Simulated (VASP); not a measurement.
Cu3Au (L1_2): the formation energy from VASP (plane waves, PAW) at several levels of theory. The references are the elements' solids at the same level; no temperature or zero-point terms are added.  Spin-orbit coupling is left out; for gold it is large, but much of it cancels between the alloy and the solid elements.

| level | formation energy (eV/atom) | error against measurement (eV/atom) |
|---|---|---|
| PBE | -0.046 | +0.03 |
| PBEsol | -0.051 | +0.02 |

Measured: -0.074 eV/atom at 320 K (as given by Niraj K. Nepal et al., Physical Review B (2019), arXiv:1905.09348).

The cell of the PBE run:

```cif
data_AuCu3
_chemical_formula_sum 'Cu3 Au1'
_space_group_name_H-M_alt 'P 1'
_space_group_IT_number 1
_cell_length_a 3.78662
_cell_length_b 3.78662
_cell_length_c 3.78662
_cell_angle_alpha 90.000
_cell_angle_beta 90.000
_cell_angle_gamma 90.000
loop_
_space_group_symop_operation_xyz
  'x, y, z'
loop_
_atom_site_label
_atom_site_type_symbol
_atom_site_fract_x
_atom_site_fract_y
_atom_site_fract_z
_atom_site_occupancy
Cu1 Cu 0.00000 0.50000 0.50000 1
Cu2 Cu 0.50000 0.00000 0.50000 1
Cu3 Cu 0.50000 0.50000 0.00000 1
Au1 Au 0.00000 0.00000 0.00000 1
```

Only levels that ran to the end are used. Left out are those held back, those with too coarse a band path, GW runs whose mesh misses a band edge, hybrids' fits of cells that aren't cubic and levels without matching references; a question may draw on a part of the rest.
